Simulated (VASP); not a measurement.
# HfTe3 under strain

Aim: follow the pressure of HfTe3 through compression, expansion and shear. All runs use PBEsol. Left out of this account: 1 further run (fields: a reference on another mesh). The start is a computed cell from the Materials Project.

Main program and level: VASP 6.6.1; PBEsol; plane waves and PAW (Hf_pv, Te).

## 1. The starting structure

Symmetry: P2_1/m, No. 11, monoclinic system. The conventional cell has a = 5.947 Å, b = 3.985 Å, c = 10.419 Å, α = 90.00°, β = 97.83°, γ = 90.00°. Hf has 8 Te at 2.93 to 3.19 Å nearest. Nearest to Te lie 1 Te at 2.77 Å and 2 Hf at 2.95 Å. Nearest to Te lie 4 Hf at 2.93 to 3.19 Å. Nearest to Te lie 1 Te at 2.77 Å and 2 Hf at 2.97 Å. Farther neighbours and most contacts between anions are not listed.

Coordinates:

```xyz
8
Lattice="5.9468 0.0000 0.0000 0.0000 3.9845 0.0000 -1.4191 0.0000 10.3216" Properties=species:S:1:pos:R:3 pbc="T T T"
Hf    1.4826    2.9884    1.6414
Hf    3.0451    0.9961    8.6802
Te    1.6436    2.9884    7.0184
Te    2.8841    0.9961    3.3032
Te    4.4648    2.9884    0.5112
Te    0.0628    0.9961    9.8104
Te    4.4106    2.9884    6.9498
Te    0.1171    0.9961    3.3718
```

## 2. Bands, cell as listed

Levels along the symmetry lines show where the bands peak and cross; KPOINTS_OPT computes them in the converged potential. PBEsol restores the gradient expansion of exchange and is tuned for the cells of solids.

The input, INCAR:

```
SYSTEM = HfTe3
PREC = Accurate
ENCUT = 400
EDIFF = 1E-06
NELM = 100
ISMEAR = -1
SIGMA = 0.05
LREAL = .FALSE.
ALGO = Normal
GGA = PS
NBANDS = 48
LASPH = .TRUE.
LORBIT = 11
LWAVE = .FALSE.
LCHARG = .FALSE.
KPAR = 8
```

The input, POSCAR:

```
HfTe3
1.0
    5.9467529013      0.0000000000      0.0000000000
    0.0000000000      3.9845076400      0.0000000000
   -1.4191061618      0.0000000000     10.3215976406
Hf Te
2 6
Direct
    0.2872549200      0.7500000000      0.1590253700
    0.7127450800      0.2500000000      0.8409746300
    0.4386488800      0.7500000000      0.6799736000
    0.5613511200      0.2500000000      0.3200264000
    0.7626237900      0.7500000000      0.0495296300
    0.2373762100      0.2500000000      0.9504703700
    0.9023559000      0.7500000000      0.6733292700
    0.0976441000      0.2500000000      0.3266707300
```

The input, KPOINTS:

```
Automatic mesh
0
Gamma
5 8 3
0 0 0
```

The input, KPOINTS_OPT:

```
Line mode
12
Line-mode
Reciprocal
  0.00000000   0.00000000   0.00000000 GAMMA
  0.00000000   0.00000000   0.50000000 Y

  0.00000000   0.00000000   0.50000000 Y
 -0.46984471   0.00000000   0.61212161 H

 -0.46984471   0.00000000   0.61212161 H
 -0.50000000   0.00000000   0.50000000 C

 -0.50000000   0.00000000   0.50000000 C
 -0.50000000   0.50000000   0.50000000 E

 -0.50000000   0.50000000   0.50000000 E
 -0.53015529   0.50000000   0.38787839 M1

 -0.53015529   0.50000000   0.38787839 M1
 -0.50000000   0.50000000   0.00000000 A

 -0.50000000   0.50000000   0.00000000 A
 -0.50000000   0.00000000   0.00000000 X

 -0.50000000   0.00000000   0.00000000 X
 -0.53015529   0.00000000   0.38787839 H1

 -0.46984471   0.50000000   0.61212161 M
  0.00000000   0.50000000   0.50000000 D

  0.00000000   0.50000000   0.50000000 D
  0.00000000   0.50000000   0.00000000 Z

  0.00000000   0.00000000   0.50000000 Y
  0.00000000   0.50000000   0.50000000 D
```

The projector-augmented-wave data sets are Hf_pv and Te (PBE family, release 64).

Command:

```sh
$ mpirun -np 8 vasp_std
```

The log of the run:

```text
[banner, memory and clock lines left out]
running    8 mpi-ranks, on    1 nodes
 distrk:  each k-point on    1 cores,    8 groups
 distr:  one band on    1 cores,    1 groups

 POSCAR found type information on POSCAR HfTe
 POSCAR found :  2 types and       8 ions
|                                                                             |
|           W    W    AA    RRRRR   N    N  II  N    N   GGGG   !!!           |
|           W    W   A  A   R    R  NN   N  II  NN   N  G    G  !!!           |
|           W    W  A    A  R    R  N N  N  II  N N  N  G       !!!           |
|           W WW W  AAAAAA  RRRRR   N  N N  II  N  N N  G  GGG   !            |
|           WW  WW  A    A  R   R   N   NN  II  N   NN  G    G                |
|           W    W  A    A  R    R  N    N  II  N    N   GGGG   !!!           |
|                                                                             |
|     For optimal performance we recommend to set                             |
|       NCORE = 2 up to number-of-cores-per-socket                            |
|     NCORE specifies how many cores store one orbital (NPAR=cpu/NCORE).      |
|     This setting can greatly improve the performance of VASP for DFT.       |
|     The default, NCORE=1 might be grossly inefficient on modern             |
|     multi-core architectures or massively parallel machines. Do your        |
|     Unfortunately you need to use the default for GW and RPA                |
|     calculations (for HF NCORE is supported but not extensively tested      |
|     yet).                                                                   |
|                                                                             |

|                                                                             |
|               ----> ADVICE to this user running VASP <----                  |
|                                                                             |
|     You enforced a specific xc type in the INCAR file but a different       |
|     [... a line on the potential file left out ...]
|     I HOPE YOU KNOW WHAT YOU ARE DOING!                                     |
|                                                                             |

 LDA part: xc-table for (Slater+PW92), standard interpolation
 POSCAR, INCAR and KPOINTS ok, starting setup
 FFT: planning ... GRIDC
 FFT: planning ... GRID_SOFT
 FFT: planning ... GRID
 WAVECAR not read
 entering main loop
       N       E                     dE             d eps       ncg     rms          rms(c)
DAV:   1     0.228355190672E+03    0.22836E+03   -0.20290E+04  4080   0.800E+02
DAV:   2    -0.304374876834E+02   -0.25879E+03   -0.24620E+03  4776   0.189E+02
DAV:   3    -0.483744342449E+02   -0.17937E+02   -0.17726E+02  4800   0.425E+01
DAV:   4    -0.487780800760E+02   -0.40365E+00   -0.40329E+00  4968   0.732E+00
DAV:   5    -0.487895521301E+02   -0.11472E-01   -0.11472E-01  5112   0.114E+00    0.543E+01
DAV:   6    -0.472364416296E+02    0.15531E+01   -0.22377E+00  4304   0.530E+00    0.367E+01
DAV:   7    -0.471373786880E+02    0.99063E-01   -0.14335E+00  4536   0.453E+00    0.471E+00
DAV:   8    -0.470389030902E+02    0.98476E-01   -0.33384E-01  4384   0.214E+00    0.203E+00
DAV:   9    -0.470345767690E+02    0.43263E-02   -0.33246E-02  4656   0.563E-01    0.146E+00
DAV:  10    -0.470332266927E+02    0.13501E-02   -0.84738E-03  4440   0.337E-01    0.924E-01
DAV:  11    -0.470331471241E+02    0.79569E-04   -0.11258E-03  4464   0.109E-01    0.138E-01
DAV:  12    -0.470331406681E+02    0.64560E-05   -0.54131E-05  4640   0.255E-02    0.587E-02
DAV:  13    -0.470331396855E+02    0.98264E-06   -0.12479E-05  4824   0.104E-02    0.253E-02
DAV:  14    -0.470331396061E+02    0.79419E-07   -0.39685E-06  4384   0.705E-03
   1 F= -.47033140E+02 E0= -.47023025E+02  d E =-.202296E-01
 Start KPOINTS_OPT (optional k-point list driver)
k-point batch [1-40\132]
       N       E                     dE             ncg
DAV:   1     0.341904809514E+03   -0.18038E+05     4152
DAV:   2    -0.100663270975E+05   -0.10408E+05     4736
DAV:   3    -0.108018969337E+05   -0.73557E+03     4784
DAV:   4    -0.108195741659E+05   -0.17677E+02     4888
DAV:   5    -0.108200230167E+05   -0.44885E+00     5040
DAV:   6    -0.108200332979E+05   -0.10281E-01     5072
DAV:   7    -0.108200335376E+05   -0.23963E-03     5168
DAV:   8    -0.108200335474E+05   -0.98336E-05     3888
DAV:   9    -0.108200335480E+05   -0.59591E-06     2992
[...]
k-point batch [121-132\132]
       N       E                     dE             ncg
DAV:   1     0.370130032034E+05   -0.96507E+04     1248
DAV:   2     0.339694914270E+05   -0.30435E+04     1408
DAV:   3     0.337562383174E+05   -0.21325E+03     1448
DAV:   4     0.337513137264E+05   -0.49246E+01     1496
DAV:   5     0.337511981483E+05   -0.11558E+00     1528
DAV:   6     0.337511953124E+05   -0.28360E-02     1552
DAV:   7     0.337511952330E+05   -0.79371E-04     1528
DAV:   8     0.337511952289E+05   -0.41127E-05     1216
DAV:   9     0.337511952286E+05   -0.24072E-06      920
```

Run time: 1.9 min. Hardware: 8 MPI ranks of Intel Xeon 6975P-C (Granite Rapids), shared host; peak memory 4.7 GiB; 12 min of CPU time.

The logs omit lines about the potential files and the build; timing stands in the text.

Parts of OUTCAR (step 2):

```text
ion  position               nearest neighbor table
   1  0.287  0.750  0.159-   6 2.93   6 2.93   4 2.95   4 2.95   8 2.97   8 2.97   5 3.17   5 3.19

  LATTYP: Found a simple monoclinic cell.
 ALAT       =     5.9467529013
 B/A-ratio  =     0.6700308061
 C/A-ratio  =     1.7519975751
 COS(beta)  =    -0.1362076474

 Subroutine GETGRP returns: Found  4 space group operations
 (whereof  2 operations were pure point group operations)

The static configuration has the point symmetry S_2 .
 The point group associated with its full space group is C_2h.

 Found     40 irreducible k-points:

   k-points           NKPTS =     40   k-points in BZ     NKDIM =     40   number of bands    NBANDS=     48

   dimension x,y,z NGX =    40 NGY =   28 NGZ =   70
   dimension x,y,z NGXF=    80 NGYF=   56 NGZF=  140

   ENCUT  =  400.0 eV  29.40 Ry    5.42 a.u.   9.70  6.50 16.99*2*pi/ulx,y,z

   NELECT =      56.0000    total number of electrons

 k-points in reciprocal lattice and weights: Automatic mesh
   0.00000000  0.00000000  0.00000000       0.008
   0.20000000  0.00000000  0.00000000       0.017
   0.40000000  0.00000000  0.00000000       0.017
   0.00000000  0.12500000  0.00000000       0.017
   0.20000000  0.12500000  0.00000000       0.033
   0.40000000  0.12500000  0.00000000       0.033
   0.00000000  0.25000000  0.00000000       0.017
   0.20000000  0.25000000  0.00000000       0.033
   0.40000000  0.25000000  0.00000000       0.033
[...]
-0.40000000  0.50000000  0.33333333       0.017
  -0.20000000  0.50000000  0.33333333       0.017

 average (electrostatic) potential at core
       1 -37.2407       2 -37.2407       3 -88.6751       4 -88.6751       5 -88.2632
       6 -88.2632       7 -88.6645       8 -88.6645

 E-fermi :   5.6497

 k-point     1 :       0.0000    0.0000    0.0000
  band No.  band energies     occupation
    ...
     23       4.6809      2.00000
     24       4.8221      2.00000
     25       5.0361      1.99999
     26       5.1277      1.99994
     27       5.6678      0.82057
     28       5.8111      0.07623
     29       5.9556      0.00440
     30       6.3597      0.00000
     31       7.5463      0.00000
     32       7.8223      0.00000
    ...

 k-point     2 :       0.2000    0.0000    0.0000
  band No.  band energies     occupation
    ...
     23       4.3246      2.00000
     24       4.7806      2.00000
     25       5.0678      1.99998
     26       5.1431      1.99992
     27       5.1575      1.99989
     28       5.7099      0.46114
     29       5.9893      0.00224
     30       6.4601      0.00000
     31       7.2175      0.00000
     32       7.4128      0.00000
    ...

 k-point     3 :       0.4000    0.0000    0.0000
  band No.  band energies     occupation
    ...
     25       4.7504      2.00000
     26       5.0007      2.00000
     27       5.2334      1.99952
     28       5.4433      1.96828
     29       5.6965      0.56298
     30       5.9483      0.00509
     31       6.2260      0.00002
     32       6.5529      0.00000
     33       7.2844      0.00000
     34       7.3942      0.00000
    ...

  Total       -3.0587742     -4.4850790     -3.0326477      0.0000000      0.0000000      0.0570498
  in kB      -20.0380989    -29.3818541    -19.8669437      0.0000000      0.0000000      0.3737343
  external PRESSURE =     -23.0956322 kB  Pullay stress =       0.0000000 kB

  energy-cutoff  :      400.00
  volume of cell :      244.57
      direct lattice vectors                 reciprocal lattice vectors
     5.946752901  0.000000000  0.000000000     0.168158996  0.000000000  0.023120013
     0.000000000  3.984507640  0.000000000     0.000000000  0.250972037  0.000000000
    -1.419106162  0.000000000 10.321597641     0.000000000  0.000000000  0.096884226

 POSITION                                       TOTAL-FORCE (eV/Angst)
 -----------------------------------------------------------------------------------
      1.48256      2.98838      1.64140        -0.006887      0.000000      0.156259
      3.04509      0.99613      8.68020         0.006887     -0.000000     -0.156259
      1.64358      2.98838      7.01841        -0.230635      0.000000      0.155212
      2.88406      0.99613      3.30318         0.230635     -0.000000     -0.155212
      4.46485      2.98838      0.51122        -0.008770     -0.000000      0.118595
      0.06280      0.99613      9.81037         0.008770     -0.000000     -0.118595
      4.41056      2.98838      6.94983         0.217539     -0.000000      0.177873
      0.11708      0.99613      3.37176        -0.217539     -0.000000     -0.177873
 -----------------------------------------------------------------------------------
    total drift:                                0.000000     -0.000000      0.000000

  FREE ENERGIE OF THE ION-ELECTRON SYSTEM (eV)
  ---------------------------------------------------
  free  energy   TOTEN  =       -47.0331396061 eV

  energy  without entropy=      -47.0129100290  energy(sigma->0) =      -47.02302482

 total charge
# of ion       s       p       d       tot
------------------------------------------
    1        0.277   6.337   1.503   8.116
    2        0.277   6.337   1.503   8.116
    3        1.397   1.947   0.043   3.387
    4        1.397   1.947   0.043   3.387
    5        1.361   2.008   0.036   3.406
    6        1.361   2.008   0.036   3.406
    7        1.399   1.939   0.042   3.380
    8        1.399   1.939   0.042   3.380
--------------------------------------------------
tot          8.869  24.463   3.246  36.578

[... 3 further parts left out ...]
```

The k-mesh is coarse for a metal. Spin-orbit coupling is off here; with elements this heavy it splits and shifts levels by tenths of an eV or more. Harder data sets than Hf_pv exist (the GW ones), and pressures, volumes and forces can shift noticeably with them. The PAW data sets were made with PBE, which is usual practice but a small mismatch for other functionals. At this level the cell is under a tension of 2.3 GPa, so at these settings it is away from equilibrium.

Numbers from this step:

| Property | Result |
| --- | --- |
| SCF cycles | 14 |
| electrons | 56 |
| bands | 48 |
| irreducible k-points | 40 |
| symmetry operations | 4 |
| free energy (TOTEN) | -47.03 eV |
| energy at zero smearing | -47.02 eV |
| Fermi energy | 5.650 eV |
| pressure | -2.310 GPa |
| metallic | yes |

Electronic bands along the path, in eV, zero at the Fermi level; # counts the bands kept:

```tsv
point	#15	#16	#17	#18	#19	#20	#21	#22
Γ	0.02	0.16	0.31	0.71	1.90	2.17	2.31	2.83
0.55 of the way	0.00	0.07	0.11	0.84	2.04	2.21	2.28	2.78
Y	-0.05	0.04	0.07	0.87	2.13	2.21	2.29	2.76
0.55 of the way	-0.49	-0.11	0.24	0.96	1.25	1.39	2.16	2.20
H	-0.40	-0.40	-0.24	-0.16	0.70	0.85	1.63	1.73
0.55 of the way	-0.41	-0.40	-0.26	-0.21	0.73	0.82	1.63	1.73
C	-0.42	-0.41	-0.27	-0.23	0.74	0.81	1.64	1.73
0.45 of the way	-1.05	-1.02	-0.29	-0.26	1.70	1.76	1.81	1.88
E	-1.43	-1.43	-0.26	-0.26	1.96	1.96	2.23	2.23
0.45 of the way	-1.43	-1.43	-0.25	-0.25	1.95	1.95	2.23	2.23
M1	-1.44	-1.44	-0.20	-0.20	1.92	1.92	2.23	2.23
0.45 of the way	-1.51	-1.51	-0.25	-0.25	1.87	1.87	2.19	2.19
A	-1.62	-1.62	-0.28	-0.28	1.86	1.86	2.13	2.13
0.45 of the way	-1.12	-1.09	-0.30	-0.16	1.70	1.85	1.92	1.94
X	-0.37	-0.29	-0.09	0.00	0.74	0.80	1.52	1.67
0.45 of the way	-0.39	-0.31	-0.16	-0.03	0.72	0.83	1.54	1.70
H1	-0.40	-0.40	-0.24	-0.16	0.70	0.85	1.63	1.73
jump to M	-1.44	-1.44	-0.20	-0.20	1.92	1.92	2.23	2.23
0.45 of the way	-1.56	-1.56	1.65	1.65	1.79	1.79	2.31	2.31
D	-1.23	-1.23	1.80	1.80	2.25	2.25	2.67	2.67
0.55 of the way	-1.23	-1.23	1.79	1.79	2.21	2.21	2.64	2.64
Z	-1.24	-1.24	1.78	1.78	2.18	2.18	2.62	2.62
jump to Y	-0.05	0.04	0.07	0.87	2.13	2.21	2.29	2.76
0.45 of the way	-1.04	-0.77	1.12	1.87	2.07	2.20	2.39	2.60
D	-1.23	-1.23	1.80	1.80	2.25	2.25	2.67	2.67
```

Of the projections kept (Hf, Te), the largest for each band there; the rest of the weight can lie on other orbitals:

```tsv
point	#15	#16	#17	#18	#19	#20	#21	#22
Γ	Te 0.63	Te 0.83	Hf 0.58	Hf 0.85	Hf 0.77	Hf 0.69	Hf 0.84	Hf 0.68
Y	Hf 0.62	Hf 0.58	Te 0.81	Hf 0.78	Hf 0.81	Hf 0.64	Hf 0.88	Hf 0.68
H	Te 0.79	Te 0.79	Te 0.88	Te 0.86	Hf 0.81	Hf 0.80	Hf 0.78	Hf 0.77
C	Te 0.81	Te 0.77	Te 0.87	Te 0.87	Hf 0.82	Hf 0.79	Hf 0.77	Hf 0.77
E	Te 0.84	Te 0.84	Te 0.87	Te 0.87	Hf 0.83	Hf 0.83	Hf 0.92	Hf 0.92
M1	Te 0.79	Te 0.79	Te 0.88	Te 0.88	Hf 0.82	Hf 0.82	Hf 0.92	Hf 0.92
```

Force by atom:

```tsv
atom	x (eV/Å)	y (eV/Å)	z (eV/Å)	size
Hf1	-0.007	0.000	0.156	0.156
Hf2	0.007	0.000	-0.156	0.156
Te3	-0.231	0.000	0.155	0.278
Te4	0.231	0.000	-0.155	0.278
Te5	-0.009	0.000	0.119	0.119
Te6	0.009	0.000	-0.119	0.119
Te7	0.218	0.000	0.178	0.281
Te8	-0.218	0.000	-0.178	0.281
```

There is no gap at this level.

(Part 1 of 4 ends here.)

[Lines on the potential files, build, host, timing and source positions are cut from VASP's logs without a mark.]

[Logs are printed without paths, hosts, clocks, repeated set-up lines and the standing remarks that a program may print on its own settings, such as how far it seeks lower states.]

[Hosts, paths, dates, database ids (printed as entryN), source tags and the programs' standing remarks are cut or masked in the printed files.]

[A measured line is paired with the nearest computed mode of its activity, which favours agreement.]

[In band tables of VASP the shares of atoms and orbitals are scaled to a sum of 1 inside the atoms' spheres.]
